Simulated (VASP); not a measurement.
# BeBr2 (Ibam) in VASP: single point with r2SCAN

Aim: the single point of BeBr2 with r2SCAN.

All numbers are computed with VASP 6.6.1; they aren't measurements. Logs are shortened: lines on timing, memory, paths and dates and some standing lists are left out, and cuts for length are marked.

## (1) Starting point

The structure is orthorhombic, space group Ibam (No. 72). The conventional cell has a = 5.772 Å, b = 10.687 Å, c = 5.565 Å, α = 90.00°, β = 90.00°, γ = 90.00°. Be (site symmetry 222) is surrounded by 4 Br at 2.19 Å. Br (site symmetry m) has 2 Be at 2.19 Å as nearest neighbours.

The cell comes from a database or a generator and needn't be the stable form of this composition.

## (2) Single point, r2SCAN

Contents of POSCAR:

```
BeBr2
1.0
   -2.8857876962      5.3436230678      2.7824101372
    2.8857876962     -5.3436230678      2.7824101372
    2.8857876962      5.3436230678     -2.7824101372
Be Br
2 4
Direct
    0.2500000000      0.2500000000      0.0000000000
    0.7500000000      0.7500000000      0.0000000000
    0.1120851500      0.2075809706      0.3196661207
    0.8879148500      0.7924190294      0.6803338793
    0.3879148500      0.7075809706      0.0954958206
    0.6120851500      0.2924190294      0.9045041794
```

Contents of INCAR.step1:

```
PREC = Accurate
ENCUT = 520
ISMEAR = 0
SIGMA = 0.02
LREAL = F
LASPH = T
NELM = 100
NBANDS = 25
GGA = PE
ALGO = Normal
EDIFF = 1E-4
LWAVE = T
LCHARG = F
```

Contents of INCAR.step2:

```
PREC = Accurate
ENCUT = 520
EDIFF = 1E-7
ISMEAR = 0
SIGMA = 0.02
LREAL = F
LASPH = T
NELM = 100
ALGO = Normal
ISIF = 2
LWAVE = F
LCHARG = F
METAGGA = R2SCAN
LMIXTAU = T
NBANDS = 25
ISTART = 1
```

Contents of KPOINTS:

```
Automatic mesh
0
Gamma
  6 6 6
```

Potentials or basis: VASP PAW PBE potentials, release 64 (Be, Br).

Launch:

```console
$ cat potpaw_PBE.64/Be/POTCAR potpaw_PBE.64/Br/POTCAR > POTCAR
$ cp INCAR.step1 INCAR
$ mpirun -np 1 vasp_std > vasp.out
$ cp INCAR.step2 INCAR
$ mpirun -np 1 vasp_std > vasp.out
```

OUTCAR:

```text
PREC = Accurate
   ENCUT = 520
   EDIFF = 1E-7
   ISMEAR = 0
   LREAL = F
   LASPH = T
   NELM = 100
   ISIF = 2
   METAGGA = R2SCAN
   ISTART = 1

 ion  position               nearest neighbor table
   1  0.250  0.250  0.000-   5 2.19   6 2.19   4 2.19   3 2.19
   2  0.750  0.750  0.000-   5 2.19   6 2.19   3 2.19   4 2.19
   3  0.112  0.208  0.320-   2 2.19   1 2.19
   4  0.888  0.792  0.680-   1 2.19   2 2.19
   5  0.388  0.708  0.095-   1 2.19   2 2.19
   6  0.612  0.292  0.905-   1 2.19   2 2.19

  LATTYP: Found a body centered orthorhombic cell.
 ALAT       =     5.5648202744
 B/A-ratio  =     1.0371539615
 C/A-ratio  =     1.9205015811

  Lattice vectors:

 A1 = (   2.8857876962,   5.3436230678,  -2.7824101372)
 A2 = (  -2.8857876962,   5.3436230678,   2.7824101372)
 A3 = (   2.8857876962,  -5.3436230678,   2.7824101372)

Analysis of symmetry for initial positions (statically):
=====================================================================
 Subroutine PRICEL returns:
 Original cell was already a primitive cell.

 Routine SETGRP: Setting up the symmetry group for a
 body centered orthorhombic supercell.

 Subroutine GETGRP returns: Found  8 space group operations
 (whereof  4 operations were pure point group operations)
 out of a pool of  8 trial point group operations.

The static configuration has the point symmetry C_2h.
 The point group associated with its full space group is D_2h.

Analysis of symmetry for dynamics (positions and initial velocities):
=====================================================================
 Subroutine PRICEL returns:
 Original cell was already a primitive cell.

 Routine SETGRP: Setting up the symmetry group for a
 body centered orthorhombic supercell.

 Subroutine GETGRP returns: Found  8 space group operations
 (whereof  4 operations were pure point group operations)
 out of a pool of  8 trial point group operations.

The dynamic configuration has the point symmetry C_2h.
 The point group associated with its full space group is D_2h.

 Subroutine INISYM returns: Found  8 space group operations
 (whereof  4 operations are pure point group operations),
 and found     1 'primitive' translations

----------------------------------------------------------------------------------------

                                     Primitive cell

  volume of cell :     171.6253

  direct lattice vectors                    reciprocal lattice vectors
    -2.885787696  5.343623068  2.782410137     0.000000000  0.093569474  0.179700323
     2.885787696 -5.343623068  2.782410137     0.173262919  0.000000000  0.179700323
     2.885787696  5.343623068 -2.782410137     0.173262919  0.093569474  0.000000000

  length of vectors
     6.680111099  6.680111099  6.680111099     0.202601709  0.249624208  0.196914412

  position of ions in fractional coordinates (direct lattice)
     0.250000000  0.250000000  0.000000000
     0.750000000  0.750000000  0.000000000
     0.112085150  0.207580971  0.319666121
     0.887914850  0.792419029  0.680333879
     0.387914850  0.707580971  0.095495821
     0.612085150  0.292419029  0.904504179

  ion indices of the primitive-cell ions
   primitive index   ion index
                 1           1
                 2           2
                 3           3
                 4           4
                 5           5
                 6           6

----------------------------------------------------------------------------------------

 KPOINTS: Automatic mesh

Automatic generation of k-mesh.
 Grid dimensions read from file:
 generate k-points for:    6    6    6

 Generating k-lattice:

  Cartesian coordinates                     Fractional coordinates (reciprocal lattice)
     0.000000000  0.015594912  0.029950054     0.166666667  0.000000000  0.000000000
     0.028877153  0.000000000  0.029950054     0.000000000  0.166666667  0.000000000
     0.028877153  0.015594912  0.000000000     0.000000000  0.000000000  0.166666667

  Length of vectors
     0.033766952  0.041604035  0.032819069

  Shift w.r.t. Gamma in fractional coordinates (k-lattice)
     0.000000000  0.000000000  0.000000000

 Subroutine IBZKPT returns following result:
 ===========================================

 Found     46 irreducible k-points:

 Following reciprocal coordinates:
            Coordinates               Weight
  0.000000  0.000000  0.000000      1.000000
  0.166667  0.000000 -0.000000      4.000000
  0.333333  0.000000  0.000000      4.000000
  0.500000  0.000000  0.000000      2.000000
  0.000000  0.166667  0.000000      4.000000
  0.166667  0.166667  0.000000      8.000000
[... 16 lines left out ...]
 -0.166667  0.166667  0.166667      2.000000
  0.166667  0.333333  0.166667      4.000000
 [... further k-points ...]
   k-points           NKPTS =     46   k-points in BZ     NKDIM =     46   number of bands    NBANDS=     25
   number of dos      NEDOS =    301   number of ions     NIONS =      6
   total plane-waves  NPLWV = 125000
   dimension x,y,z NGX =    50 NGY =   50 NGZ =   50
   dimension x,y,z NGXF=   100 NGYF=  100 NGZF=  100
   ions per type =               2   4
   NGX,Y,Z   is equivalent  to a cutoff of  12.44, 12.44, 12.44 a.u.
   NGXF,Y,Z  is equivalent  to a cutoff of  24.89, 24.89, 24.89 a.u.
 SYSTEM =  unknown system
   PREC   = accura    normal or accurate (medium, high low for compatibility)
   ISTART =      1    job   : 0-new  1-cont  2-samecut
   ICHARG =      0    charge: 1-file 2-atom 10-const
   ISPIN  =      1    spin polarized calculation?
   LNONCOLLINEAR =      F non collinear calculations
   LSORBIT =      F    spin-orbit coupling
   LASPH  =      T    aspherical Exc in radial PAW
   ENCUT  =  520.0 eV  38.22 Ry    6.18 a.u.  12.42 12.42 12.42*2*pi/ulx,y,z
   NELM   =    100;   NELMIN=  2; NELMDL=  0     # of ELM steps
   EDIFF  = 0.1E-06   stopping-criterion for ELM
   LREAL  =      F    real-space projection
   EDIFFG = 0.1E-05   stopping-criterion for IOM
   NSW    =      0    number of steps for IOM
   IBRION =     -1    ionic relax: 0-MD 1-quasi-New 2-CG
   NFREE  =      0    steps in history (QN), initial steepest desc. (CG)
   ISIF   =      2    stress and relaxation
   ISYM   =      2    0-nonsym 1-usesym 2-fastsym
   POTIM  = 0.5000    time-step for ionic-motion
   TEBEG  =    0.0;   TEEND  =   0.0 temperature during run
   PSTRESS=    0.0 pullay stress
   NELECT =      32.0000    total number of electrons
   NUPDOWN=      -1.0000    fix difference up-down
   EMIN   =  10.00;   EMAX   =-10.00  energy-range for DOS
   EFERMI =   0.00;   METHOD = LEGACY
   ISMEAR =     0;   SIGMA  =   0.02  broadening in eV -4-tet -1-fermi 0-gaus
   EFERMI_NEDOS =   21; number of points for ismear=-14 and -15
   IALGO  =     38    algorithm
   IMIX   =      4    mixing-type and parameters
     AMIX     =   0.40;   BMIX     =  1.00
     AMIX_MAG =   1.60;   BMIX_MAG =  1.00
  volume/ion in A,a.u.               =      28.60       193.03
  Fermi-wavevector in a.u.,A,eV,Ry     =   0.935257  1.767380 11.901097  0.874706
  Thomas-Fermi vector in A             =   2.062146
   LORBIT       =      0    0 simple, 1 ext, 2 COOP (PROOUT), +10 PAW based schemes
   METAGGA = R2SCAN    functional components
   LHFCALC =     F    Hartree Fock is set to
   AEXX    =    0.0000 exact exchange contribution
   IVDW    =     0    specifies the selected vdW correction
   LEPSILON=     F    determine dielectric tensor
   LRPA    =     F    only Hartree local field effects (RPA)
 non-spin polarized calculation
 Gauss-broadening in eV      SIGMA  =   0.02
  energy-cutoff  :      520.00
  volume of cell :      171.63
 maximum number of plane-waves:      4643
 NGX is ok and might be reduce to    50
   NGX = 25   NGY = 25   NGZ = 25

 number of electron      32.0000000 magnetization

 Free energy of the ion-electron system (eV)
  ---------------------------------------------------
  ext. energy  EPLUGINS =         0.00000000
  ---------------------------------------------------
  free energy    TOTEN  =       -68.68455893 eV

  energy without entropy =      -68.68455893  energy(sigma->0) =      -68.68455893

 E-fermi :  -1.2223     XC(G=0):  -7.8894

 val. band max:       -1.3502958037   @ k =  -0.3333   0.3333   0.1667
 cond. band min:       4.6236297356   @ k =   0.0000   0.0000   0.0000
 fundamental gap:      5.9739255393
 Fermi energy:        -1.2222695980

 k-point     1 :       0.0000    0.0000    0.0000
  band No.  band energies     occupation
      1     -16.0025      2.00000
      2     -15.2190      2.00000
      3     -15.0535      2.00000
      4     -15.0262      2.00000
      5      -5.3468      2.00000
      6      -4.9936      2.00000
[... 17 lines left out ...]
     24       7.9868      0.00000
     25       8.6144      0.00000

 k-point     2 :       0.1667    0.0000   -0.0000
  band No.  band energies     occupation
      1     -15.9491      2.00000
      2     -15.2681      2.00000
      3     -15.0604      2.00000
      4     -15.0357      2.00000
      5      -5.3087      2.00000
      6      -5.1930      2.00000
[... 17 lines left out ...]
     24       8.1030      0.00000
     25       8.1392      0.00000

 k-point     3 :       0.3333    0.0000    0.0000
  band No.  band energies     occupation
      1     -15.8026      2.00000
      2     -15.4065      2.00000
      3     -15.0723      2.00000
      4     -15.0567      2.00000
      5      -5.2768      2.00000
      6      -5.2504      2.00000
[... 17 lines left out ...]
     24       7.8567      0.00000
     25       8.4590      0.00000

 k-point     4 :       0.5000    0.0000    0.0000
  band No.  band energies     occupation
      1     -15.6027      2.00000
      2     -15.6027      2.00000
      3     -15.0727      2.00000
      4     -15.0727      2.00000
      5      -5.2491      2.00000
      6      -5.2491      2.00000
[... 17 lines left out ...]
     24       7.2395      0.00000
     25       8.4469      0.00000

 k-point     5 :       0.0000    0.1667    0.0000
  band No.  band energies     occupation
      1     -15.9356      2.00000
      2     -15.2680      2.00000
      3     -15.0763      2.00000
      4     -15.0355      2.00000
      5      -5.2994      2.00000
      6      -5.2163      2.00000
[... 17 lines left out ...]
     24       8.0829      0.00000
     25       8.1309      0.00000

 k-point     6 :       0.1667    0.1667    0.0000
  band No.  band energies     occupation
      1     -15.8020      2.00000
      2     -15.3968      2.00000
      3     -15.0898      2.00000
      4     -15.0472      2.00000
      5      -5.3445      2.00000
      6      -5.2632      2.00000
[... 17 lines left out ...]
     24       7.8565      0.00000
     25       8.3401      0.00000
[... 393 lines left out ...]
 k-point    21 :       0.1667    0.1667    0.1667
  band No.  band energies     occupation
      1     -15.7526      2.00000
      2     -15.3964      2.00000
      3     -15.1175      2.00000
      4     -15.0768      2.00000
      5      -5.3953      2.00000
      6      -5.2516      2.00000
[... 17 lines left out ...]
     24       7.7875      0.00000
     25       8.5525      0.00000

 k-point    22 :       0.3333    0.1667    0.1667
  band No.  band energies     occupation
      1     -15.5744      2.00000
      2     -15.5744      2.00000
      3     -15.1011      2.00000
      4     -15.1011      2.00000
      5      -5.3408      2.00000
      6      -5.3408      2.00000
[... 17 lines left out ...]
     24       7.2994      0.00000
     25       9.1144      0.00000

 k-point    23 :      -0.1667    0.1667    0.1667
  band No.  band energies     occupation
      1     -15.9296      2.00000
      2     -15.2250      2.00000
      3     -15.1114      2.00000
      4     -15.0549      2.00000
      5      -5.2224      2.00000
      6      -4.9597      2.00000
[... 17 lines left out ...]
     24       8.2021      0.00000
     25       8.3939      0.00000

 k-point    24 :       0.1667    0.3333    0.1667
  band No.  band energies     occupation
      1     -15.5642      2.00000
      2     -15.5642      2.00000
      3     -15.1113      2.00000
      4     -15.1113      2.00000
      5      -5.3730      2.00000
      6      -5.3730      2.00000
[... 17 lines left out ...]
     24       7.4044      0.00000
     25       8.8028      0.00000

 [... further k-points ...]
[... 5 lines left out ...]
  --------------------------------------------------------------------------------------
  -------------------------------------------------------------------------------------
  Total        0.0955982      0.1252577      0.1094236     -0.0000000      0.0000000      0.0000000
  in kB        0.8924402      1.1693204      1.0215047     -0.0000000      0.0000000      0.0000000
  external PRESSURE =       1.0277551 kB  Pullay stress =       0.0000000 kB

 VOLUME and BASIS-vectors are now :
 -----------------------------------------------------------------------------
  energy-cutoff  :      520.00
  volume of cell :      171.63
      direct lattice vectors                 reciprocal lattice vectors
    -2.885787696  5.343623068  2.782410137     0.000000000  0.093569474  0.179700323
     2.885787696 -5.343623068  2.782410137     0.173262919  0.000000000  0.179700323
     2.885787696  5.343623068 -2.782410137     0.173262919  0.093569474  0.000000000

 POSITION                                       TOTAL-FORCE (eV/Angst)
 -----------------------------------------------------------------------------------
      0.00000      0.00000      1.39121        -0.000000      0.000000     -0.000000
      0.00000      0.00000      4.17362        -0.000000      0.000000     -0.000000
      1.19807      1.19788     -0.00000         0.019020      0.020385     -0.000000
      1.68772      4.14574      2.78241        -0.019020     -0.020385      0.000000
      1.19807     -1.19788      2.78241         0.019020     -0.020385     -0.000000
      1.68772      6.54150      0.00000        -0.019020      0.020385      0.000000
 -----------------------------------------------------------------------------------
    total drift:                                0.000000      0.000000      0.000000

  FREE ENERGIE OF THE ION-ELECTRON SYSTEM (eV)
  ---------------------------------------------------
  free  energy   TOTEN  =       -68.6845589276 eV

  energy  without entropy=      -68.6845589276  energy(sigma->0) =      -68.68455893
```

Run time: 9.8 min. Hardware: 1 thread of Intel Xeon Platinum 8488C (Sapphire Rapids), shared host; peak memory 0.46 GiB.

What came out:

| Item | Value |
| --- | --- |
| Free energy | -68.6846 eV |
| Pressure | 0.1 GPa |
| Largest force | 0.028 eV/Å |
| Band gap on the k mesh | 5.97 eV, indirect (least direct gap 6.23 eV) |

Forces on the atoms (eV/Å):
```
Be   0.000  0.000  0.000
Be   0.000  0.000  0.000
Br   0.019  0.020  0.000
Br  -0.019 -0.020  0.000
Br   0.019 -0.020  0.000
Br  -0.019  0.020  0.000
```

Caveat: the PAW data sets were made with another functional, which shifts forces and pressure a little.
